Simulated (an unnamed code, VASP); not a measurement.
## K27HCl27 (start site: H_i (bond centre, by Cl)) in two plane-wave programs

Aim: how closely do two programs agree when they are given the same cell, functional and k mesh? Of the first pair: The structure shown is the start of the unnamed-code relaxation below; VASP solves that cell, so the two are compared at the walk's first step.

Main program and level: unnamed code; plane waves, with VASP 6.6.1 beside it; HSE06.

## (1) The starting structure

The cell holds 55 atoms: 27 K, 27 Cl and 1 H. Cell: a = 13.243 Å, b = 13.243 Å, c = 13.243 Å, α = 60.0°, β = 60.0°, γ = 60.0°. It derives from KCl (KCl (Fm-3m)). Nearest the centre at fractional (0.431, 0.569, 0.569): Cl41 at 1.56 Å, K18 at 1.69 Å, H55 at 2.17 Å, K26 at 3.17 Å, K24 at 3.17 Å, K17 at 3.44 Å, K15 at 3.45 Å, Cl35 at 3.64 Å. The cell carries charge −1.

Coordinates:

```xyz
55
Lattice="0.0000 9.3644 9.3644 9.3644 0.0000 9.3644 9.3644 9.3644 0.0000" Properties=species:S:1:pos:R:3 pbc="T T T"
K    18.7034   18.6877   18.6859
K    12.4903   12.4758   18.6861
K     6.2348   15.5816    9.3475
K    12.4904   18.6874   12.4741
K     6.1956    3.0997    3.0982
K     9.3532   15.6189   12.4624
K     6.2349    9.3490   15.5801
K     9.3531   12.4642   15.6176
K    12.4708   15.5817   15.5803
K    18.7059   12.4745   12.4728
K     3.1187    6.1757    3.0997
K     6.2752    9.3351    3.0993
K     3.1186    3.1009    6.1745
K     6.2355    6.2201    6.2184
K     9.3504    9.3348    6.1747
K     6.2751    3.1011    9.3336
K     9.3502    6.1770    9.3330
K    12.3387    9.4764    9.4752
K     9.3656    6.2176   15.5805
K     3.1149    9.3360    6.2551
K    15.5997   12.4534   15.5809
K     3.1148    6.2563    9.3347
K     6.1849    9.3356    9.3339
K     9.4987   12.3112    9.4766
K     6.2351    6.2178   12.4519
K     9.4983    9.4775   12.3106
K    12.3349   12.3126   12.3119
Cl    3.0879    3.0692    3.0680
Cl    6.2363    6.2171    3.0930
Cl    9.3812    9.3633    3.0680
Cl    6.2362    3.0946    6.2156
Cl    9.3618    6.2171    6.2153
Cl   12.4770    9.3397    6.2109
Cl    9.3811    3.0701    9.3617
Cl   12.4768    6.2126    9.3384
Cl   15.6042    9.3397    9.3380
Cl    3.1105    6.2182    6.2170
Cl    6.2322    9.3451    6.2159
Cl    9.3580   12.4599    6.2097
Cl    6.2321    6.2177    9.3436
Cl    9.1373    9.1288    9.1264
Cl   12.6856   12.6668    9.1277
Cl    9.3580    6.2114   12.4583
Cl   12.6860    9.1286   12.6658
Cl   15.6041   12.4600   12.4585
Cl    3.0811    9.3647    9.3633
Cl    6.2270   12.4605    9.3382
Cl    9.3553   15.5843    9.3378
Cl    6.2270    9.3396   12.4589
Cl    9.1502   12.6635   12.6621
Cl   12.4775   15.5849   12.4593
Cl    9.3554    9.3394   15.5829
Cl   12.4774   12.4607   15.5837
Cl   15.6003   15.5833   15.5818
H    10.9191   10.8912   10.8908
```

## (2) the unnamed code: relaxation, HSE06

The unnamed code runs on its default PAW (the set named soft_2) files.

The two programs are compared at the cell with which this relaxation starts, whose forces are those of its first step.

Contents of input.yaml:

```yaml
crystal:
  checkpoint: "../qm1.relax.run"
  host: checkpoint
total_charge: -1
basis:
  ecutwfc: 420
  xc_grid: 2
hamiltonian:
  xc: hse06
kpoints:
  mp_grid: { grid: [1, 1, 1] }
scf:
  occupations: { method: fixed }
  max_iter: 80
output:
  forces: true
  charged_corrections:
    epsilon: 2.38
    static_epsilon: 5.25
    defect_position: [0.431039, 0.568961, 0.568961]
relax:
  f_tol: 0.03
  max_steps: 40
  escape_saddle: false
checkpoint:
  read: "../qm1.relax.run"
  write: "../qm1.hrelax.run"
  compress: false
  write_wavefunctions: true
  write_every: 100000
```

Started as:

```sh
$ dft run input.yaml --threads 8 --pin off --max-ram 17899MiB --backend cpu --events-out ev --progress --plain --runs-dir out
```

Numbers of over 12 decimals in the logs are rounded to 6 here.

What it wrote:

```text
Warning: checkpoint.read: hamiltonian.xc differs: saved pbesol, current hse06; the SCF iterates under this deck's functional from the saved state
crystal.checkpoint: the structure is that of <dir>, a `relax` run, at its step 16: its result, under pbesol at a charge of -1 e; 55 atoms read, 0 with a starting moment; this deck's functional is hse06; crystal.structure_sha256 for this input is
Engine: dft, aarch64-unknown-linux-gnu
Pseudopotentials: kind: paw
Pseudopotential: K, paw, valence charge 9, recommended cutoff 420 eV (normal), K.paw
Pseudopotential: Cl, paw, valence charge 7, recommended cutoff 420 eV (normal), Cl.paw
Pseudopotential: H, paw, valence charge 1, recommended cutoff 420 eV (normal), H.paw
Functional definition: HSE06
  parameter a = 0.25
  parameter omega = 0.11/bohr
  exchange = pbe_x - a*pbe_x_sr(omega) + a*exact_x_sr(omega)
  correlation = pbe_c
davidson cushion auto → on  (no smearing: the cushion is to keep the highest requested band from converging to the state above it; pin scf.eigensolver.cushion to override)
Crystal: 55 atoms, lattice volume = 1642.389 Å³
Basis set: ecut = 420 eV, 32143 PW (Γ), exchange–correlation on 180×180×180 points (8 copies of the dense FFT grid, shifted against one another)
Bands: 272, of which v1, the nominal top of the filled ones, is band 217 counted from 1 (216 counted from 0)
Symmetry: 1 space group operations
Space group: P1 (ITA 1), of the structure as read, at distance tolerance 1.2e-4 Å
k-points: 1
Non-local potential: K, projectors of the file, l = 0: 3, l = 1: 2, l = 2: 2
Non-local potential: Cl, projectors of the file, l = 0: 2, l = 1: 2, l = 2: 2
Non-local potential: H, projectors of the file, l = 0: 2, l = 1: 1
PAW form: soft (Blöchl's): semilocal exchange-correlation on the pseudo side does not see the compensation charge
PAW frozen core: K, regenerated for the run's functional, and the local potential with it (the file was generated under x = pbe(κ = 0.804, μ = 0.219515), c = pbe(β = 0.066725))
PAW frozen core: Cl, regenerated for the run's functional, and the local potential with it (the file was generated under x = pbe(κ = 0.804, μ = 0.219515), c = pbe(β = 0.066725))
PAW one-centre angular grid: K, 110 points (default); XC on 64 Gauss nodes
PAW one-centre angular grid: Cl, 110 points (default); XC on 64 Gauss nodes
PAW one-centre angular grid: H, 110 points (default); XC on 64 Gauss nodes
Initial density: read from a saved state, or passed on in memory by an earlier SCF of this step, an earlier step, the calling program or the single point that the run made first
Initial wavefunctions: pseudopotential atomic-orbital guess
Functional: x = pbe(κ = 0.804, μ = 0.219515), c = pbe(β = 0.066725), warm-up for x = pbe(κ = 0.804, μ = 0.219515) + 0.25 (exact − pbe) at short range (hse, ω = 0.207870 Å⁻¹), c = pbe(β = 0.066725); HSE06 as pw.x's `hse` composes it (authors' and Libxc's form: `xc: wpbeh`)
iter 1 solved again at ethr=4.60e-5 eV; its pass at ethr=1.00e-1 eV (dr2=2.00e-1 eV) is discarded
SCF iter   1: F=—  HF=-70782.115004 eV  |F-HF|=—  |Δ(HF+E_count)|=         —  Δρ=2.94e-3  dr2=1.81e-1  ethr=4.60e-5  ⟨swp⟩=17.0  Hψ=2805  notcnv=0  reapply=1
preconditioner: auto → none  [insulator: Δε(μ)=2.240 eV  Ē_g=14.243 eV  n_scr=282 (ndim 8)  ℏωp=17.9 eV  f_vac=0.072]
iter 2 solved again at ethr=1.99e-6 eV; its pass at ethr=4.18e-5 eV (dr2=8.64e-3 eV) is discarded
SCF iter   2: F=—  HF=-70782.062218 eV  |F-HF|=—  |Δ(HF+E_count)|=   5.28e-2  Δρ=1.03e-3  dr2=8.52e-3  ethr=1.99e-6  ⟨swp⟩=5.0  Hψ=1376  notcnv=0
SCF iter   3: F=—  HF=-70782.060765 eV  |F-HF|=—  |Δ(HF+E_count)|=   1.45e-3  Δρ=4.35e-4  dr2=1.38e-3  ethr=1.96e-6  ⟨swp⟩=3.0  Hψ=667  notcnv=0
SCF iter   4: F=—  HF=-70782.060786 eV  |F-HF|=—  |Δ(HF+E_count)|=   2.12e-5  Δρ=5.86e-5  dr2=4.23e-5  ethr=3.17e-7  ⟨swp⟩=5.0  Hψ=657  notcnv=0
SCF iter   5: F=—  HF=-70782.058591 eV  |F-HF|=—  |Δ(HF+E_count)|=   2.20e-3  Δρ=1.33e-5  dr2=4.40e-6  ethr=9.74e-9  ⟨swp⟩=7.0  Hψ=967  notcnv=0
SCF iter   6: F=—  HF=-70782.058590 eV  |F-HF|=—  |Δ(HF+E_count)|=   5.07e-7  Δρ=5.25e-6  dr2=2.32e-7  ethr=1.01e-9  ⟨swp⟩=7.0  Hψ=854  notcnv=0
SCF iter   7: F=-70782.058591 eV  HF=-70782.058591 eV  |F-HF|=9.74e-9  |Δ(HF+E_count)|=   2.77e-7  Δρ=1.47e-6  dr2=3.81e-8  ethr=5.34e-11  ⟨swp⟩=7.0  Hψ=1000  notcnv=0
SCF 1 converged in 7 iterations: F = -70782.058591 eV  dr2 = 3.81e-8
  greatest PAW one-centre occupation: 0.988 electrons in one spin orbital (limit 2), on the K atom at site 44 (counted from 0), in its partial waves of l = 0
Initial density: handed on by an earlier stage of this run
Initial wavefunctions: those handed on with the density
[...]
atom  41  K     -0.00024822     0.00146198    -0.00057366
  atom  42  Cl    -0.00068154    -0.01184113    -0.00145707
  atom  43  K     -0.00325897     0.01130954     0.00334569
  atom  44  Cl     0.01397915    -0.00197483     0.00064214
  atom  45  K     -0.00662238     0.00364576     0.00386248
  atom  46  Cl    -0.00373797     0.00594662     0.00598356
  atom  47  K     -0.00566073     0.00821058    -0.00446081
  atom  48  Cl     0.00131849    -0.01259185     0.00022674
  atom  49  K     -0.00027601    -0.00044826     0.00133831
  atom  50  Cl    -0.00069080    -0.00154099    -0.01200521
  atom  51  K     -0.00518453    -0.00411961     0.00725535
  atom  52  Cl     0.00148349     0.00024011    -0.01252504
  atom  53  K      0.00449235     0.00578806     0.00534746
  atom  54  Cl    -0.00034561    -0.00035346    -0.00029228
  atom  55  H     -0.00198637     0.00336822     0.00310853
  max |Σ_I F_I| component: 1.11e-4 eV/Å
--- Charged-cell corrections in eV (Makov–Payne, q = -1.000 e, ε = 5.250) ---
  F (periodic)     = -70827.255500  (uncorrected; the corrections below are reported, never added to it)
  E_corr1          = +0.335720  (monopole, q²α_M/2εL)
  F Makov-Payne    = -70826.919781  (F + E_corr1; no measured alignment; for a localised charge, not one spread in a band: unchecked)
  no potential alignment in this run, which stands beside a crystal: run the host's input off dft write-host-input, and read the two finished runs by dft place-levels (neither reads a slab, a wire or a sheet, whose cell leaves a vacuum)
--- Band table (eV) ---
  k-point 0: bands = [... 213 lower, 0.1505, 0.1538, 0.1556, 3.5163, 6.6515, 8.1941, 8.1944, 8.1948, ... 26 higher]
  guard bands above this table: 25 of the run's 272 bands. The solve was not asked for them (output.publish_guard_bands: true or output.eigenvalues: true publishes all)
--- Relaxed structure (1 steps of the walk, 1 accepted, 0 SCFs on fresh bases) ---
  F+E_penalty+E_count = -70827.25550027 eV   max|allowed force component| = 1.400e-2 eV/Å
  atoms:
    - { symbol: K, position: [-0.00313089, -0.00145657, -0.00126895] }
    - { symbol: Cl, position: [0.162817, 0.164807, 0.164939] }
    - { symbol: K, position: [-0.00305996, -0.00150771, 0.335308] }
    - { symbol: Cl, position: [0.164115, 0.166174, 0.499786] }
    - { symbol: K, position: [-0.00184803, 3.4738939448890295e-5, 0.665763] }
    - { symbol: Cl, position: [0.162853, 0.164771, 0.837022] }
    - { symbol: K, position: [-0.00309014, 0.335161, -0.0013446] }
    - { symbol: Cl, position: [0.164131, 0.499616, 0.166329] }
    - { symbol: K, position: [0.000124022, 0.330725, 0.330885] }
    - { symbol: Cl, position: [0.163948, 0.499767, 0.499952] }
    - { symbol: K, position: [-3.833481432821695e-5, 0.330864, 0.667937] }
    - { symbol: Cl, position: [0.164114, 0.499130, 0.833247] }
    - { symbol: K, position: [-0.0018536, 0.665599, 0.000205468] }
    - { symbol: Cl, position: [0.162891, 0.836817, 0.164957] }
    - { symbol: K, position: [-1.2710529614323729e-5, 0.667766, 0.331025] }
    - { symbol: Cl, position: [0.164141, 0.833078, 0.499283] }
    - { symbol: K, position: [-0.00201176, 0.665786, 0.665934] }
    - { symbol: Cl, position: [0.164107, 0.833070, 0.833256] }
    - { symbol: K, position: [0.333248, -0.00132039, -0.0011344] }
    - { symbol: Cl, position: [0.497877, 0.166017, 0.166149] }
    - { symbol: K, position: [0.328722, 0.00228077, 0.330759] }
    - { symbol: Cl, position: [0.498097, 0.165680, 0.499841] }
    - { symbol: K, position: [0.328863, 0.00210677, 0.668007] }
    - { symbol: Cl, position: [0.497181, 0.165939, 0.833373] }
    - { symbol: K, position: [0.328732, 0.330623, 0.0024058] }
    - { symbol: Cl, position: [0.498116, 0.499658, 0.165848] }
    - { symbol: K, position: [0.331202, 0.332844, 0.333024] }
    - { symbol: Cl, position: [0.486838, 0.487746, 0.487994] }
    - { symbol: K, position: [0.328856, 0.330524, 0.667975] }
    - { symbol: Cl, position: [0.486355, 0.488361, 0.866294] }
    - { symbol: K, position: [0.328887, 0.667822, 0.00227354] }
    - { symbol: Cl, position: [0.497186, 0.833196, 0.166110] }
    - { symbol: K, position: [0.328892, 0.667750, 0.330734] }
    - { symbol: Cl, position: [0.486328, 0.866215, 0.488486] }
    - { symbol: K, position: [0.353087, 0.658743, 0.658871] }
    - { symbol: Cl, position: [0.497332, 0.833075, 0.833236] }
    - { symbol: K, position: [0.663817, -2.031950166925256e-5, 0.000139025] }
    - { symbol: Cl, position: [0.835444, 0.164432, 0.164586] }
    - { symbol: K, position: [0.666147, 0.00181514, 0.330820] }
    - { symbol: Cl, position: [0.831430, 0.165771, 0.499190] }
    - { symbol: K, position: [0.663928, -9.32170279446809e-5, 0.665932] }
    - { symbol: Cl, position: [0.831161, 0.165990, 0.833037] }
    - { symbol: K, position: [0.666150, 0.330675, 0.00194305] }
    - { symbol: Cl, position: [0.831415, 0.499033, 0.165931] }
    - { symbol: K, position: [0.666598, 0.330135, 0.330326] }
    - { symbol: Cl, position: [0.863659, 0.488490, 0.488636] }
    - { symbol: K, position: [0.656157, 0.355823, 0.658516] }
    - { symbol: Cl, position: [0.831162, 0.499330, 0.833104] }
    - { symbol: K, position: [0.663926, 0.665778, 5.0188165796716255e-5] }
    - { symbol: Cl, position: [0.831170, 0.832880, 0.166155] }
    - { symbol: K, position: [0.656197, 0.658416, 0.355880] }
    - { symbol: Cl, position: [0.831175, 0.832963, 0.499463] }
    - { symbol: K, position: [0.656185, 0.658563, 0.658638] }
    - { symbol: Cl, position: [0.831061, 0.832871, 0.833035] }
    - { symbol: H, position: [0.580012, 0.582987, 0.583031] }
```

Elapsed: 83 s, on 8 threads of Arm Neoverse V1, shared host; peak memory 3.1 GiB.

The column dr2 measures how far the density is from self-consistency, as an energy; F and HF (Harris–Foulkes) agree once it is small.

## (3) VASP: single point, HSE06, start cell, pair 1

The same cell, functional and mesh now go to VASP, with its own data sets.

Lines of VASP's logs that name or quote its potential files are left out.

The run reads the wave functions of an earlier VASP run, which isn't shown here.

Contents of INCAR:

```
SYSTEM = K27HCl27
PREC = Accurate
ENCUT = 400
EDIFF = 1E-06
NELM = 100
ISMEAR = 0
SIGMA = 0.01
LREAL = Auto
ALGO = Normal
LHFCALC = .TRUE.
AEXX = 0.25
GGA = PE
HFSCREEN = 0.208
LASPH = .TRUE.
NELECT = 434
NBANDS = 255
PRECFOCK = Fast
LORBIT = 11
LWAVE = .FALSE.
LCHARG = .FALSE.
ISIF = 2
```

Contents of POSCAR:

```
K27HCl27
1.0
    0.0000000000      9.3644451690      9.3644451690
    9.3644451690      0.0000000000      9.3644451690
    9.3644451690      9.3644451690      0.0000000000
K Cl H
27 27 1
Direct
    0.9968691151      0.9985434268      0.9987310514
    0.9969400216      0.9984922759      0.3353080661
    0.9981519994      0.0000347591      0.6657633621
    0.9969098543      0.3351608604      0.9986553928
    0.0001240330      0.3307251465      0.3308844725
    0.9999616635      0.3308635957      0.6679373831
    0.9981463931      0.6655987501      0.0002054580
    0.9999872924      0.6677656697      0.3310253778
    0.9979882951      0.6657861077      0.6659337940
    0.3332480402      0.9986795801      0.9988656028
    0.3287216642      0.0022807545      0.3307594784
    0.3288631034      0.0021067452      0.6680066344
    0.3287324496      0.3306230048      0.0024058019
    0.3312017364      0.3328435848      0.3330238411
    0.3288557351      0.3305237464      0.6679749187
    0.3288868101      0.6678221066      0.0022735463
    0.3288924164      0.6677503992      0.3307337428
    0.3530866421      0.6587425511      0.6588708021
    0.6638170642      0.9999796571      0.0001390899
    0.6661465669      0.0018151636      0.3308199198
    0.6639278556      0.9999067750      0.6659319252
    0.6661500374      0.3306746363      0.0019430409
    0.6665975813      0.3301353624      0.3303265110
    0.6561571870      0.3558232164      0.6585158959
    0.6639261470      0.6657782589      0.0000501898
    0.6561973923      0.6584163171      0.3558798669
    0.6561845778      0.6585632559      0.6586384338
    0.1628165868      0.1648070945      0.1649389763
    0.1641146883      0.1661742871      0.4997860434
    0.1628532681      0.1647711607      0.8370220935
    0.1641313471      0.4996162523      0.1663287009
    0.1639484745      0.4997667684      0.4999518301
    0.1641142078      0.4991295710      0.8332465361
    0.1628905901      0.8368165821      0.1649572369
    0.1641405307      0.8330780798      0.4992829704
    0.1641064657      0.8330699640      0.8332560936
    0.4978769608      0.1660170434      0.1661487116
    0.4980966748      0.1656795434      0.4998410387
    0.4971804967      0.1659390890      0.8333733990
    0.4981157896      0.4996581127      0.1658479464
    0.4868382395      0.4877460349      0.4879942076
    0.4863550288      0.4883611274      0.8662943563
    0.4971863699      0.8331961327      0.1661104819
    0.4863276380      0.8662153874      0.4884858011
    0.4973321874      0.8330751966      0.8332358041
    0.8354438366      0.1644319522      0.1645858321
    0.8314305182      0.1657708996      0.4991899056
    0.8311605610      0.1659899195      0.8330368067
    0.8314147138      0.4990329289      0.1659306528
    0.8636594965      0.4884902327      0.4886357833
    0.8311624298      0.4993302770      0.8331043494
    0.8311702786      0.8328798300      0.1661546917
    0.8311755111      0.8329633373      0.4994630665
    0.8310607152      0.8328709666      0.8330345642
    0.5800118856      0.5829867548      0.5830305375
```

Contents of KPOINTS:

```
Automatic mesh
0
Gamma
1 1 1
0 0 0
```

Potentials, in the order of the species: K_sv, Cl and H (PBE family, release 64).

Started as:

```sh
$ export OMP_NUM_THREADS=3
$ mpirun -np 1 vasp_gam
```

What it wrote:

```text
[banner, memory and clock lines left out]
running    1 mpi-ranks, on    1 nodes
[...]
Offloading initialized ...    1 GPUs detected
[...]
LDA part: xc-table for (Slater+PW92), standard interpolation
 found WAVECAR, reading the header
 POSCAR, INCAR and KPOINTS ok, starting setup
[...]
reading WAVECAR
 the WAVECAR file was read successfully
 initial charge from wavefunction
 entering main loop
       N       E                     dE             d eps       ncg     rms          rms(c)
DAV:   1    -0.212355211064E+03   -0.21236E+03   -0.44013E+00   548   0.545E+00    0.579E+00
DAV:   2    -0.212417396850E+03   -0.62186E-01   -0.32024E-01   660   0.896E-01    0.397E+00
DAV:   3    -0.212411730599E+03    0.56663E-02   -0.17907E-02   684   0.283E-01    0.220E+00
DAV:   4    -0.212410112375E+03    0.16182E-02   -0.54689E-03   612   0.140E-01    0.124E+00
[...]
DAV:  12    -0.212409715578E+03    0.20348E-05   -0.16015E-06   380   0.339E-03    0.195E-02
DAV:  13    -0.212409714143E+03    0.14349E-05   -0.11032E-06   372   0.266E-03    0.118E-02
DAV:  14    -0.212409713171E+03    0.97158E-06   -0.72751E-07   364   0.206E-03
   1 F= -.21240971E+03 E0= -.21240971E+03  d E =-.137472E-60
```

OUTCAR, selected parts (step 3):

```text
  Total       17.4556193     17.4207427     17.4240680      0.0365274      0.0329407      0.0372698
  in kB       17.0282374     16.9942147     16.9974586      0.0356331      0.0321342      0.0363573
  external PRESSURE =      17.0066369 kB  Pullay stress =       0.0000000 kB

 POSITION                                       TOTAL-FORCE (eV/Angst)
 -----------------------------------------------------------------------------------
     18.70337     18.68769     18.68593        -0.000097     -0.000433     -0.000190
     12.49030     12.47576     18.68612         0.000576     -0.000696      0.000309
      6.23483     15.58164      9.34747        -0.000560      0.000129     -0.001941
     12.49045     18.68736     12.47410         0.000521      0.000285     -0.000406
      6.19561      3.09971      3.09822        -0.016683     -0.004946     -0.004801
      9.35322     15.61895     12.46244         0.004442      0.016341     -0.004745
      6.23489      9.34901     15.58005        -0.000702     -0.002011      0.000139
      9.35312     12.46420     15.61758         0.004422     -0.004728      0.016189
     12.47082     15.58171     15.58032         0.001168      0.000001     -0.000087
     18.70590     12.47451     12.47276         0.000384     -0.000719     -0.000440
      3.11874      6.17567      3.09965        -0.005315     -0.016381     -0.005627
      6.27524      9.33513      3.09935         0.014698      0.004232     -0.005705
      3.11863      3.10093      6.17450        -0.005239     -0.005554     -0.016318
      6.23548      6.22010      6.21842         0.000073     -0.000740     -0.000676
[...]
-----------------------------------------------------------------------------------
    total drift:                                0.000877      0.001747      0.001735

  FREE ENERGIE OF THE ION-ELECTRON SYSTEM (eV)
  ---------------------------------------------------
  free  energy   TOTEN  =      -212.4097131710 eV

  energy  without entropy=     -212.4097131710  energy(sigma->0) =     -212.40971317

[... 3 further parts left out ...]
[key lines of the parts left out:]
E-fermi :   0.8680
```

The run ends at a pressure of 1.70 GPa, with forces up to 0.019 eV/Å.

## (4) Comparison

Known differences besides the potentials themselves: exact exchange at q = 0 is treated differently, which shows on coarse meshes; VASP keeps PBE cores, the unnamed code makes them for the functional; fixed occupations in the unnamed code, narrow Gaussian smearing in VASP; the cutoff is 420 eV in the unnamed code and 400 eV in VASP (PREC = Accurate, projectors in real space); VASP takes a coarser grid for exact exchange (PRECFOCK = Fast). Total energies have different zeros and are not compared.

The largest component of a force difference here is 5 meV/Å. The cell carries a charge of -1 e against a uniform background, so its pressure also hangs on how the neutralising background is counted, and in a defect's cell a gap may be the spacing between its levels.

(Part 1 of 2 ends here.)

[Lines on the potential files, build, host, timing and source positions are cut from VASP's logs without a mark.]

[Logs are printed without paths, hosts, clocks, repeated set-up lines and the standing remarks that a program may print on its own settings, such as how far it seeks lower states.]

[Hosts, paths, dates, database ids (printed as entryN), source tags and the programs' standing remarks are cut or masked in the printed files.]

[VASP runs that did not converge can be left out without a line of their own.]
